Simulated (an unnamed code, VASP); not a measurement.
**Si40Ge61 (amorphous Si0.4Ge0.6): VASP beside the unnamed code**

One calculation is typed for both programs; each brings its own data sets. How far apart do they land? The cell is taken from a series of runs on this material, whose earlier steps may have relaxed, scaled, displaced or heated it; both programs get it as it stands.

Program: the unnamed code. Level of theory: plane waves, with VASP 6.6.1 beside it; RPBE. Results are calculated unless marked as measured.

**1. The starting structure**

The cell holds 101 atoms: 40 Si and 61 Ge. Cell: a = 13.082 Å, b = 13.082 Å, c = 13.082 Å, α = 90.0°, β = 90.0°, γ = 90.0°. As first built, before any earlier steps moved the atoms or strained the cell (in the runner's words): 101 atoms (40 Si, 61 Ge) placed at random at 4.12 g/cm^3, melted at 3500 K for 10 ps at fixed volume with the Tersoff potential (Tersoff, Phys. Rev. B 39, 5566 (1989)). Quenched from 3500 K to 100 K at 500 K/ps and fixed volume, held 5 ps.

**2. VASP: single point, RPBE**

With cell and atoms fixed, the geometry can't cause a difference; cores, projectors, grids and the points listed under the comparison can.

Lines of VASP's logs that name or quote its potential files are left out.

INCAR reads:

```
SYSTEM = Si40Ge61
PREC = Accurate
ENCUT = 500
EDIFF = 1E-06
NELM = 120
ISMEAR = -1
SIGMA = 0.05
LREAL = Auto
ALGO = Normal
GGA = RP
NBANDS = 592
LORBIT = 11
LWAVE = .FALSE.
LCHARG = .FALSE.
ISIF = 2
LASPH = .TRUE.
GGA_COMPAT = .FALSE.
NCORE = 2
```

POSCAR reads:

```
Si40Ge61
1.0
   13.0823000000      0.0000000000      0.0000000000
    0.0000000000     13.0823000000      0.0000000000
    0.0000000000      0.0000000000     13.0823000000
Si Ge
40 61
Direct
    0.5541900000      0.1318700000      0.4815400000
    0.6616500000      0.1243100000      0.2040500000
    0.5899800000      0.8694200000      0.8925600000
    0.9833000000      0.7710200000      0.5152200000
    0.2798000000      0.6726900000      0.3930100000
    0.9232500000      0.5556500000      0.1335400000
    0.6671300000      0.8149400000      0.5698100000
    0.1576200000      0.9033200000      0.7326300000
    0.8166000000      0.8701600000      0.4807900000
    0.5834500000      0.6608300000      0.4938500000
    0.3681400000      0.7429000000      0.0814900000
    0.9695600000      0.1966400000      0.0476200000
    0.4798700000      0.1479700000      0.1881900000
    0.1425500000      0.4747000000      0.5312400000
    0.7434200000      0.9621700000      0.1613000000
    0.5164100000      0.4245400000      0.7031400000
    0.4484500000      0.4206000000      0.2869300000
    0.2661800000      0.8632700000      0.1866900000
    0.7541100000      0.3304200000      0.3321200000
    0.5928100000      0.8485700000      0.1955800000
    0.1966300000      0.7465500000      0.6520500000
    0.0209200000      0.6964600000      0.0494500000
    0.3917500000      0.3049300000      0.1506700000
    0.7021300000      0.8026100000      0.7529700000
    0.3172700000      0.5344900000      0.5074100000
    0.6369000000      0.1205200000      0.8605900000
    0.3600000000      0.7068300000      0.7249200000
    0.2936600000      0.6918000000      0.9185100000
    0.8658600000      0.0496900000      0.6451500000
    0.5669500000      0.9775400000      0.5862800000
[... 65 atom lines left out ...]
    0.8664800000      0.6033100000      0.3020000000
    0.7643200000      0.5876100000      0.0381000000
    0.2255000000      0.2400000000      0.2190300000
    0.2697700000      0.8754100000      0.8827800000
    0.4416700000      0.8886100000      0.2930700000
    0.0620100000      0.6208600000      0.6159600000
```

KPOINTS reads:

```
Automatic mesh
0
Gamma
1 1 1
0 0 0
```

The projector-augmented-wave data sets are Si and Ge_d (PBE family, release 64).

Launch:

```
$ mpirun -np 8 vasp_gam
```

Numbers of over 12 decimals in the logs are rounded to 6 here.

Output:

```text
[banner, memory and clock lines left out]
running    8 mpi-ranks, on    1 nodes
[...]
|                                                                             |
|               ----> ADVICE to this user running VASP <----                  |
|                                                                             |
|     You enforced a specific xc type in the INCAR file but a different       |
|     [... a line on the potential file left out ...]
|     I HOPE YOU KNOW WHAT YOU ARE DOING!                                     |
|                                                                             |

 LDA part: xc-table for (Slater+PW92), standard interpolation
 POSCAR, INCAR and KPOINTS ok, starting setup
[...]
entering main loop
       N       E                     dE             d eps       ncg     rms          rms(c)
DAV:   1     0.228220439968E+05    0.22822E+05   -0.37124E+05  1288   0.450E+03
DAV:   2     0.516457645411E+04   -0.17657E+05   -0.17088E+05  1184   0.113E+03
DAV:   3     0.623520288766E+03   -0.45411E+04   -0.43712E+04  1192   0.316E+02
DAV:   4    -0.334141604825E+03   -0.95766E+03   -0.88058E+03  1416   0.134E+02
[...]
DAV:  19    -0.426264288069E+03   -0.29396E-05   -0.11668E-05  1216   0.313E-02    0.282E-03
DAV:  20    -0.426264289463E+03   -0.13937E-05   -0.67191E-06  1168   0.122E-02    0.109E-03
DAV:  21    -0.426264290108E+03   -0.64517E-06   -0.42288E-06  1120   0.809E-03
   1 F= -.42626429E+03 E0= -.42609654E+03  d E =-.335490E+00
```

Hardware: 8 MPI ranks of Intel Xeon Platinum 8375C at 2.90GHz (Ice Lake), shared host.

From OUTCAR (step 2):

```text
  FREE ENERGIE OF THE ION-ELECTRON SYSTEM (eV)
  ---------------------------------------------------
  free  energy   TOTEN  =      -426.2642901077 eV

  energy  without entropy=     -425.9287996841  energy(sigma->0) =     -426.09654490
```

The gap is under twice the smearing width, so the edge states are partly filled and the run can't tell a small gap from a semimetal. The PAW data sets were made with PBE, which is usual practice but a small mismatch for other functionals.

**3. The unnamed code: single point, RPBE**

The unnamed code runs on its default PAW (the set named soft_2) files.

The same cell, functional, mesh and smearing now go to the unnamed code, which takes its cutoff from its data sets.

input.yaml reads:

```yaml
crystal:
  lattice:
    - [13.0823, 0.0, 0.0]
    - [0.0, 13.0823, 0.0]
    - [0.0, 0.0, 13.0823]
  atoms:
    - { symbol: Si, position: [0.55419, 0.13187, 0.48154] }
    - { symbol: Si, position: [0.66165, 0.12431, 0.20405] }
    - { symbol: Si, position: [0.58998, 0.86942, 0.89256] }
    - { symbol: Si, position: [0.9833, 0.77102, 0.51522] }
    - { symbol: Si, position: [0.2798, 0.67269, 0.39301] }
    - { symbol: Si, position: [0.92325, 0.55565, 0.13354] }
    - { symbol: Si, position: [0.66713, 0.81494, 0.56981] }
    - { symbol: Si, position: [0.15762, 0.90332, 0.73263] }
    - { symbol: Si, position: [0.8166, 0.87016, 0.48079] }
    - { symbol: Si, position: [0.58345, 0.66083, 0.49385] }
    - { symbol: Si, position: [0.36814, 0.7429, 0.08149] }
    - { symbol: Si, position: [0.96956, 0.19664, 0.04762] }
    - { symbol: Si, position: [0.47987, 0.14797, 0.18819] }
    - { symbol: Si, position: [0.14255, 0.4747, 0.53124] }
    - { symbol: Si, position: [0.74342, 0.96217, 0.1613] }
    - { symbol: Si, position: [0.51641, 0.42454, 0.70314] }
    - { symbol: Si, position: [0.44845, 0.4206, 0.28693] }
    - { symbol: Si, position: [0.26618, 0.86327, 0.18669] }
    - { symbol: Si, position: [0.75411, 0.33042, 0.33212] }
    - { symbol: Si, position: [0.59281, 0.84857, 0.19558] }
    - { symbol: Si, position: [0.19663, 0.74655, 0.65205] }
    - { symbol: Si, position: [0.02092, 0.69646, 0.04945] }
    - { symbol: Si, position: [0.39175, 0.30493, 0.15067] }
    - { symbol: Si, position: [0.70213, 0.80261, 0.75297] }
    - { symbol: Si, position: [0.31727, 0.53449, 0.50741] }
    - { symbol: Si, position: [0.6369, 0.12052, 0.86059] }
    - { symbol: Si, position: [0.36, 0.70683, 0.72492] }
    - { symbol: Si, position: [0.29366, 0.6918, 0.91851] }
    - { symbol: Si, position: [0.86586, 0.04969, 0.64515] }
    - { symbol: Si, position: [0.56695, 0.97754, 0.58628] }
[... 65 atom lines left out ...]
    - { symbol: Ge, position: [0.86648, 0.60331, 0.302] }
    - { symbol: Ge, position: [0.76432, 0.58761, 0.0381] }
    - { symbol: Ge, position: [0.2255, 0.24, 0.21903] }
    - { symbol: Ge, position: [0.26977, 0.87541, 0.88278] }
    - { symbol: Ge, position: [0.44167, 0.88861, 0.29307] }
    - { symbol: Ge, position: [0.06201, 0.62086, 0.61596] }
kpoints:
  mp_grid: { grid: [1, 1, 1] }
hamiltonian:
  xc: rpbe
scf:
  occupations: { method: fermi_dirac, width: 0.05 }
output:
  forces: true
  stress: true
  populations: true
  dos:
    method: { smearing: { sigma: 0.08 } }
    de: 0.1
    projected: { site_lists: { Ge: [Ge], Si: [Si] } }
  eigenvalues: true
```

Launch:

```
$ dft run input.yaml --threads 4 --pin off --max-ram 8192MiB --backend cpu --events-out ev --progress --plain --runs-dir out
```

Output:

```text
Engine: dft, aarch64-unknown-linux-gnu
Pseudopotentials: kind: paw
Pseudopotential: Si, paw, valence charge 4, recommended cutoff 420 eV (normal), Si.paw
Pseudopotential: Ge, paw, valence charge 14, recommended cutoff 420 eV (normal), Ge.paw
Functional definition: RPBE
  parameter kappa = 0.804
  parameter beta = 0.066725
  exchange = rpbe_x(kappa = kappa, mu = beta*pi^2/3)
  correlation = pbe_c(beta = beta)
Crystal: 101 atoms, lattice volume = 2238.991 Å³
Basis set: ecut = 420 eV, 43723 PW (Γ), exchange–correlation on 180×180×180 points (8 copies of the dense FFT grid, shifted against one another)
Bands: 609, of which v1, the nominal top of the filled ones, is band 507 counted from 1 (506 counted from 0)
Symmetry: 1 space group operations
Space group: P1 (ITA 1), of the structure as read, at distance tolerance 1.3e-4 Å
k-points: 1
Non-local potential: Si, projectors of the file, l = 0: 2, l = 1: 2, l = 2: 2
Non-local potential: Ge, projectors of the file, l = 0: 2, l = 1: 2, l = 2: 3, l = 3: 1
PAW form: soft (Blöchl's): semilocal exchange-correlation on the pseudo side does not see the compensation charge
PAW frozen core: Si, regenerated for the run's functional, and the local potential with it (the file was generated under x = pbe(κ = 0.804, μ = 0.219515), c = pbe(β = 0.066725))
PAW frozen core: Ge, regenerated for the run's functional, and the local potential with it (the file was generated under x = pbe(κ = 0.804, μ = 0.219515), c = pbe(β = 0.066725))
PAW one-centre angular grid: Si, 110 points (default); XC on 64 Gauss nodes
PAW one-centre angular grid: Ge, 590 points (default); XC on 64 Gauss nodes
Initial density: superposition of atomic densities (neutral atoms: chi_scale 0, normalization atom), corrected by the library's trained network
Initial wavefunctions: pseudopotential atomic-orbital guess
Functional: x = rpbe, c = pbe(β = 0.066725)
SCF iter   1: F=—  HF=-287864.469483 eV  |F-HF|=—  |Δ(HF+E_count)|=         —  Δρ=4.06e-3  dr2=6.60e-1  ethr=1.77e-3  ⟨swp⟩=6.0  Hψ=2284  notcnv=0  defer=3
preconditioner: auto → LDOS  [metal: Δε(μ)=0.039 eV  Ē_g=19.159 eV  σ=0.050 eV  W_gap=0.19  n_scr=484 (ndim 8)  ℏωp=25.0 eV  f_vac=0.044  D(μ)=39.50/eV (n_scr^D=202)  β→1.0]
SCF iter   2: F=—  HF=-287864.426439 eV  |F-HF|=—  |Δ(HF+E_count)|=   4.30e-2  Δρ=2.10e-3  dr2=1.69e-1  ethr=6.51e-5  ⟨swp⟩=2.0  Hψ=1246  notcnv=0  defer=64
SCF iter   3: F=—  HF=-287864.367661 eV  |F-HF|=—  |Δ(HF+E_count)|=   5.88e-2  Δρ=6.97e-4  dr2=1.93e-2  ethr=1.66e-5  ⟨swp⟩=2.0  Hψ=1090  notcnv=0  defer=64
SCF iter   4: F=—  HF=-287864.362444 eV  |F-HF|=—  |Δ(HF+E_count)|=   5.22e-3  Δρ=1.88e-4  dr2=2.20e-3  ethr=1.90e-6  ⟨swp⟩=2.0  Hψ=1054  notcnv=0  defer=64
SCF iter   5: F=—  HF=-287864.362655 eV  |F-HF|=—  |Δ(HF+E_count)|=   2.11e-4  Δρ=6.66e-5  dr2=2.45e-4  ethr=2.17e-7  ⟨swp⟩=2.0  Hψ=739  notcnv=0  defer=64
SCF iter   6: F=—  HF=-287864.362679 eV  |F-HF|=—  |Δ(HF+E_count)|=   2.41e-5  Δρ=1.98e-5  dr2=2.48e-5  ethr=2.42e-8  ⟨swp⟩=2.0  Hψ=999  notcnv=0  defer=64
SCF iter   7: F=—  HF=-287864.362709 eV  |F-HF|=—  |Δ(HF+E_count)|=   2.96e-5  Δρ=8.51e-6  dr2=4.00e-6  ethr=2.45e-9  ⟨swp⟩=2.0  Hψ=895  notcnv=0  defer=64
SCF iter   8: F=—  HF=-287864.362709 eV  |F-HF|=—  |Δ(HF+E_count)|=   8.19e-7  Δρ=3.29e-6  dr2=5.58e-7  ethr=3.94e-10  ⟨swp⟩=2.0  Hψ=1043  notcnv=0  defer=64
SCF iter   9: F=-287864.362710 eV  HF=-287864.362710 eV  |F-HF|=2.53e-8  |Δ(HF+E_count)|=   1.52e-7  Δρ=1.15e-6  dr2=7.29e-8  ethr=9.86e-12  ⟨swp⟩=11.0  Hψ=2624  notcnv=0
SCF 1 converged in 9 iterations: F = -287864.362710 eV  dr2 = 7.29e-8
  greatest PAW one-centre occupation: 0.998 electrons in one spin orbital (limit 2), on the Ge atom at site 88 (counted from 0), in its partial waves of l = 2
SCF converged after 9 iterations
Free energy (F): -287864.362710 eV
Harris-Foulkes:  -287864.362710 eV  (|F-HF|=2.53e-8)
Internal energy: -287864.027821 eV  (E = F + TS)
E sigma→0 (E₀):  -287864.195265 eV
Entropy (-TS):   -0.334888 eV (-3.316 meV/atom)
Fermi energy:    7.495824 eV
--- Per-component energies (eV) ---
  E_band       = -9476.396576
  E_kinetic    = 8308.343482
  E_local      = -177420.139484  (includes V_loc(G=0)·N_el)
  E_nonlocal   = 26424.931998
  E_hartree    = 78938.155821
  E_xc         = -6793.780011
  E_vxc        = -5751.876931  (∫ρ·V_xc dr)
  E_paw        = -144073.919312  (= ΣΔE_a)
  E_vpaw       = -18913.994734  (= ΣTr[D̂ρ^β])
  E_aug_tail   = 0.019477  (compensation charges beyond the density's cutoff)
  E_ewald      = -73235.584170
  E_core_change = -12.055622  (= ΣΔE_core)
  E_smearing   = -0.334888  (= −TS)
  E_closure    = -0.000000  (closes the sum)
  Σ components = -287864.362710   (vs F -287864.362710, Δ=0.00e0)
--- Forces (eV/Å), atoms counted from 1 ---
  atom   1  Si     0.10670040    -0.19681809    -0.00604730
  atom   2  Si     0.30834444    -0.30140224    -0.10417498
[...]
atom 100  Ge    -0.23636763    -0.23366820     0.10150823
  atom 101  Ge    -0.00011061     0.38763515    -0.16464372
  max |Σ_I F_I| component: 4.46e-5 eV/Å
--- Stress (GPa, compression-positive) ---
        1.196963      -0.453306       0.170458
       -0.453306       1.239991       0.140473
        0.170458       0.140473       1.953035
  P = ⅓ Tr σ = 1.4633 GPa (14.633 kbar)
--- Band table (eV) ---
  k-point 0: bands = [... 503 lower, 7.3184, 7.3839, 7.4178, 7.4812, 7.5207, 7.5460, 7.6475, 7.6646, ... 98 higher]
--- Löwdin populations: 101 sites ---
  site symbol       q [e]
     0     Si      3.9328
     1     Si      3.9253
     2     Si      3.9530
     3     Si      3.9620
     4     Si      3.9530
     5     Si      3.9381
     6     Si      3.9474
     7     Si      3.9760
     8     Si      3.9034
     9     Si      3.9831
    10     Si      3.8938
    11     Si      3.8973
    12     Si      3.9336
    13     Si      3.9532
    14     Si      3.9396
    15     Si      3.9101
    16     Si      3.8917
    17     Si      3.9336
    18     Si      3.9400
    19     Si      3.9238
    20     Si      3.8497
    21     Si      3.9867
    22     Si      3.9628
    23     Si      3.9500
[...]
93     Ge     13.9943
    94     Ge     13.9227
    95     Ge     13.9525
    96     Ge     13.9467
    97     Ge     13.9517
    98     Ge     13.9792
    99     Ge     13.9783
   100     Ge     13.9998
  spilling = 0.003648 (of n_electrons = 1014.000000)
```

Run time: 72 s. Hardware: 4 threads of Arm Neoverse V1, shared host; peak memory 3.5 GiB.

In the SCF lines HF is the Harris–Foulkes energy and dr2 the Hartree energy of the density residual, in eV; the loop may stop once dr2 is under the threshold and the program's other checks hold. Hψ counts applications of the Hamiltonian.

**4. Differences**

Known differences besides the potentials themselves: the cutoff is 420 eV in the unnamed code and 500 eV in VASP (PREC = Accurate, projectors in real space); the unnamed code makes its cores anew for this functional, VASP keeps those of its PBE data sets. Total energies have different zeros and are not compared.

Compared:

| quantity | unnamed code | VASP | difference |
| --- | --- | --- | --- |
| pressure (GPa) | 1.46 | 1.28 | +0.18 |

Forces on 10 of the 101 atoms, those with the largest forces and the largest differences (eV/Å; atoms numbered as in POSCAR):

| atom | unnamed code x, y, z | VASP x, y, z |
| --- | --- | --- |
| Si5 | 0.264, -0.214, 0.129 | 0.270, -0.214, 0.145 |
| Si15 | -0.873, 0.357, -0.148 | -0.884, 0.358, -0.149 |
| Si32 | 0.764, 0.028, 0.697 | 0.769, 0.030, 0.703 |
| Si39 | 0.300, 1.173, -0.358 | 0.291, 1.170, -0.364 |
| Ge50 | 0.290, 0.149, -0.265 | 0.300, 0.137, -0.276 |
| Ge59 | -0.537, -1.042, 0.085 | -0.544, -1.043, 0.087 |
| Ge81 | 0.025, -0.081, -0.988 | 0.027, -0.085, -0.995 |
| Ge84 | 0.052, 0.051, -1.039 | 0.053, 0.046, -1.039 |
| Ge85 | -0.486, -0.368, 0.091 | -0.473, -0.358, 0.091 |
| Ge97 | -0.382, 0.471, 0.943 | -0.371, 0.468, 0.954 |

The forces differ by 5.5 meV/Å r.m.s., which is 1.6 % of the r.m.s. force of 0.342 eV/Å (both taken over all components).

**5. What came out**

```yaml
r_m_s_force_difference_single_point_rpbe: 1.6 % of the r.m.s. force
```

What this shows: The r.m.s. force difference is 1.6 % of the r.m.s. force (single point, RPBE), within the 3 % picked in this series as the mark of a large difference. How closely two codes agree says nothing of how well the functional describes the real material.

[Lines on the potential files, build, host, timing and source positions are cut from VASP's logs without a mark.]

[Logs are printed without paths, hosts, clocks, repeated set-up lines and the standing remarks that a program may print on its own settings, such as how far it seeks lower states.]

[Hosts, paths, dates, database ids (printed as entryN), source tags and the programs' standing remarks are cut or masked in the printed files.]

[VASP runs that did not converge can be left out without a line of their own.]
